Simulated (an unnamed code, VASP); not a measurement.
# Cross-check of AlN between VASP and the unnamed code, part 2 of 2

Aim: how closely do two programs agree when they are given the same cell, functional and k mesh? The cell is taken from a series of runs on this material, whose earlier steps may have relaxed, scaled, displaced or heated it; both programs get it as it stands.

VASP 6.6.1 and the unnamed code.

So far: Starting point; VASP: zone-centre phonons, LDA.

## 3. The unnamed code: zone-centre phonons, LDA

Level of this step: the unnamed code beside VASP: Kohn-Sham DFT, plane waves, LDA (unnamed code).

The unnamed code runs on its PAW soft_1 files.

The same cell, functional (in two slightly different forms), mesh and smearing now go to the unnamed code, which takes its cutoff from its data sets.

Input file input.yaml:

```yaml
crystal:
  lattice:
    - [3.0886224684, 0.0, 0.0]
    - [-1.5443112342, 2.6748255203, 0.0]
    - [0.0, 0.0, 4.9431753055]
  atoms:
    - { symbol: "N", position: [0.3333333333, 0.6666666667, 0.3811708927] }
    - { symbol: "N", position: [0.6666666667, 0.3333333333, 0.8811708927] }
    - { symbol: Al, position: [0.3333333333, 0.6666666667, -0.0011708927] }
    - { symbol: Al, position: [0.6666666667, 0.3333333333, 0.4988291073] }
total_charge: 0.016335
kpoints:
  mp_grid: { grid: [26, 26, 15] }
hamiltonian:
  xc: lda
  pseudopotentials: { kind: paw, paw: { folder: soft_1 }, xc_functional: pbe }
scf:
  occupations: { method: fermi_dirac, width: 0.03 }
output:
  eigenvalues: true
phonons:
  method: dfpt
```

Run with:

```console
$ dft run input.yaml --threads 4 --pin off --max-ram 16384MiB --backend cpu --events-out ev --progress --plain --runs-dir out
```

Numbers of over 12 decimals in the logs are rounded to 6 here.

The log of the run:

```text
Engine: dft, aarch64-unknown-linux-gnu
Pseudopotentials: kind: paw
Pseudopotential: N, paw, valence charge 5, recommended cutoff 420 eV (normal), soft_1/N.paw
Pseudopotential: Al, paw, valence charge 3, recommended cutoff 420 eV (normal), soft_1/Al.paw
Functional definition: SPW92
  exchange = slater_x
  correlation = pw_c
Crystal: 4 atoms, lattice volume = 40.838 Å³
Basis set: ecut = 420 eV, 785 PW (Γ), exchange–correlation on 48×48×72 points (8 copies of the dense FFT grid, shifted against one another)
Bands: 12, of which v1, the nominal top of the filled ones, is band 8 counted from 1 (7 counted from 0)
Symmetry: 12 space group operations
k-points: 2640 of 10140 (irreducible under 2 space group operations, time reversal used)
Non-local potential: N, projectors of the file, l = 0: 2, l = 1: 2, l = 2: 1
Non-local potential: Al, projectors of the file, l = 0: 2, l = 1: 2, l = 2: 1
PAW form: soft (Blöchl's): semilocal exchange-correlation on the pseudo side does not see the compensation charge
PAW frozen core: N, regenerated for the run's functional, and the local potential with it (the file was generated under x = pbe(κ = 0.804, μ = 0.219515), c = pbe(β = 0.066725))
PAW frozen core: Al, regenerated for the run's functional, and the local potential with it (the file was generated under x = pbe(κ = 0.804, μ = 0.219515), c = pbe(β = 0.066725))
PAW one-centre angular grid: N, 110 points (default); XC on 64 Gauss nodes
PAW one-centre angular grid: Al, 110 points (default); XC on 64 Gauss nodes
Initial density: superposition of atomic densities (chi_scale 0.1, normalization cell, long waves kept (reshape's long-wave potential 0.00 eV rms))
Initial wavefunctions: pseudopotential atomic-orbital guess
Functional: x = slater, c = lda
SCF iter   1: F=—  HF=-1782.920390 eV  |F-HF|=—  |Δ(HF+E_count)|=         —  Δρ=1.38e-1  dr2=9.39e0  ethr=3.10e-3  ⟨swp⟩=5.7  Hψ=203182  notcnv=0
preconditioner: auto → none  [metal: Δε(μ)=0.003 eV  Ē_g=14.373 eV  σ=0.030 eV  W_gap=0.03  n_scr=2 (ndim 8)  ℏωp=23.2 eV  f_vac=0.000  D(μ)=0.29/eV (n_scr^D=0)  sad-step TF]
SCF iter   2: F=—  HF=-1780.635593 eV  |F-HF|=—  |Δ(HF+E_count)|=    2.28e0  Δρ=6.84e-2  dr2=2.45e0  ethr=3.10e-3  ⟨swp⟩=2.1  Hψ=84585  notcnv=0
SCF iter   3: F=—  HF=-1779.832054 eV  |F-HF|=—  |Δ(HF+E_count)|=   8.04e-1  Δρ=5.82e-3  dr2=1.50e-2  ethr=3.10e-3  ⟨swp⟩=2.5  Hψ=63994  notcnv=0
SCF iter   4: F=—  HF=-1779.827829 eV  |F-HF|=—  |Δ(HF+E_count)|=   4.23e-3  Δρ=4.69e-4  dr2=4.08e-5  ethr=9.40e-5  ⟨swp⟩=2.2  Hψ=66198  notcnv=0
SCF iter   5: F=—  HF=-1779.827863 eV  |F-HF|=—  |Δ(HF+E_count)|=   3.42e-5  Δρ=4.95e-5  dr2=9.54e-7  ethr=2.55e-7  ⟨swp⟩=2.8  Hψ=51197  notcnv=0
SCF iter   6: F=—  HF=-1779.827863 eV  |F-HF|=—  |Δ(HF+E_count)|=   2.28e-8  Δρ=4.31e-6  dr2=5.68e-9  ethr=5.97e-9  ⟨swp⟩=2.0  Hψ=47671  notcnv=0
SCF iter   7: F=—  HF=-1779.827863 eV  |F-HF|=—  |Δ(HF+E_count)|=   2.42e-9  Δρ=6.99e-7  dr2=1.24e-10  ethr=3.55e-11  ⟨swp⟩=2.0  Hψ=52123  notcnv=0
SCF iter   8: F=-1779.827863 eV  HF=-1779.827863 eV  |F-HF|=2.27e-13  |Δ(HF+E_count)|=  2.86e-11  Δρ=7.01e-8  dr2=6.07e-13  ethr=1.00e-12  ⟨swp⟩=5.0  Hψ=122450  notcnv=0
SCF 1 converged in 8 iterations: F = -1779.827863 eV  dr2 = 6.07e-13
  greatest PAW one-centre occupation: 0.783 electrons in one spin orbital (limit 2), on the N atom at site 0 (counted from 0), in its partial waves of l = 0
DFPT response loops at Γ: preconditioner auto → Kerker (q_TF=auto, 2.333 Å⁻¹) (partly filled bands, converged f_vac=0.000); β = 1.00, the filter's whole step (`scf.mixing.beta` (0.50) is not read by the response loops under this deck's `scf.mixing.preconditioner`; to damp them name `kerker` or `kerker_dos`, under which they read `scf.mixing.beta`, and type it under 1.00, their step now; both keys bind the ground state too); Broyden in place of MSR1
SCF converged after 8 iterations
Free energy (F): -1779.827863 eV
Harris-Foulkes:  -1779.827863 eV  (|F-HF|=2.27e-13)
Internal energy: -1779.827141 eV  (E = F + TS)
E sigma→0 (E₀):  -1779.827502 eV
Entropy (-TS):   -0.000722 eV (-0.180 meV/atom)
Fermi energy:    6.993402 eV
--- Per-component energies (eV) ---
  E_band       = 29.189699
  E_kinetic    = 313.670022
  E_local      = -417.599337  (includes V_loc(G=0)·N_el)
  E_nonlocal   = 93.379217
  E_hartree    = 152.248292
  E_xc         = -196.211917
  E_vxc        = -213.618452  (∫ρ·V_xc dr)
  E_paw        = -1129.294187  (= ΣΔE_a)
  E_vpaw       = -51.139985  (= ΣTr[D̂ρ^β])
  E_aug_tail   = 0.001640  (compensation charges beyond the density's cutoff)
  E_ewald      = -596.292392
  E_core_change = 0.271521  (= ΣΔE_core)
  E_smearing   = -0.000722  (= −TS)
  E_closure    = 0.000000  (closes the sum)
  E_deformation_potential = 0.286934  (in the stress; not in F)
  Σ components = -1779.827863   (vs F -1779.827863, Δ=0.00e0)
--- Band table (eV; the first three rows and the last of 2640) ---
  k-point 0: bands = [... 4 lower, 6.2009, 6.8586, 6.8586, 7.0881, 11.5118, 13.8363, 17.7532, 18.2082]
  k-point 1: bands = [... 4 lower, 6.2076, 6.8510, 6.8510, 6.9829, 11.5981, 13.8496, 17.7217, 18.2006]
  k-point 2: bands = [... 4 lower, 6.2277, 6.6910, 6.8284, 6.8284, 11.8324, 13.8862, 17.6333, 18.1837]
  k-point 2639: bands = [... 4 lower, 3.6573, 4.1311, 5.2281, 5.6845, 12.7683, 14.8276, 15.9769, 16.8799]
--- Phonons (Γ-DFPT): 4 representative perturbations + reference, on 2640 of 10140 k-points (Σ response iterations 12) ---
  k mesh reduced under 2 symmetry operations, with k and −k counted as one. Each operation leaves every solved perturbation unchanged. A smaller set is not used because it would not reduce the number of displacements times k-points to solve
  ASR residual: 9.482e-6 → 0.000e0 eV/Å²; symmetrization residual: 3.932e-6 eV/Å²
  ASR residual per site (eV/Å²): 9.48e-6 9.48e-6 3.79e-7 3.79e-7
  Γ frequencies (cm⁻¹): 0.00 0.00 0.00 238.04 238.04 551.58 615.68 668.37 668.37 677.40 677.40 727.73
  non-analytic LO–TO correction: not included (Born effective charges unavailable; polar crystals: no LO–TO splitting at Γ)
```

It took 2.4 min on 4 threads of Arm Neoverse V1, shared host; peak memory 3.9 GiB.

## 4. Comparison

Known differences besides the potentials themselves: the two LDA forms differ slightly; the cutoff is 420 eV in the unnamed code and 600 eV in VASP; VASP's log shows a relativistic correction to its local exchange, the unnamed code's none. Total energies have different zeros and are not compared.

The two programs side by side:

| quantity | unnamed code | VASP | difference |
| --- | --- | --- | --- |
| optical mode 1 to 2 (cm⁻¹) | 238.0 | 237.8 | +0.11 % |
| optical mode 3 (cm⁻¹) | 551.6 | 553.2 | -0.28 % |
| optical mode 4 (cm⁻¹) | 615.7 | 621.2 | -0.89 % |
| optical mode 5 to 6 (cm⁻¹) | 668.4 | 675.0 | -0.98 % |
| optical mode 7 to 8 (cm⁻¹) | 677.4 | 683.3 | -0.86 % |
| optical mode 9 (cm⁻¹) | 727.7 | 731.4 | -0.51 % |

Modes are paired by rising frequency, not by their patterns, so a pair may set unlike modes beside each other; they are those without the splitting of longitudinal modes. The cell carries a charge of +0.016335 e against a uniform background, so its pressure also hangs on how the neutralising background is counted, and in a defect's cell a gap may be the spacing between its levels.

## 5. Results

```yaml
r_m_s_difference_of_the_optical_zone_centre_modes_each_program_s_sorted_by_frequency_zone_centre_phonons_lda: 4.7 cm⁻¹
difference_in_optical_mode_5_to_6_zone_centre_phonons_lda: -1.0 %
```

What this shows: The r.m.s. difference of the optical zone-centre modes, each program's sorted by frequency is 4.7 cm⁻¹ (zone-centre phonons, LDA). Among the rows given in per cent, the largest difference of the zone-centre phonons, LDA pair is in optical mode 5 to 6, -1.0 %. How closely two codes agree says nothing of how well the functional describes the real material.

[Lines on the potential files, build, host, timing and source positions are cut from VASP's logs without a mark.]

[Logs are printed without paths, hosts, clocks, repeated set-up lines and the standing remarks that a program may print on its own settings, such as how far it seeks lower states.]

[Hosts, paths, dates, database ids (printed as entryN), source tags and the programs' standing remarks are cut or masked in the printed files.]

[VASP runs that did not converge can be left out without a line of their own.]
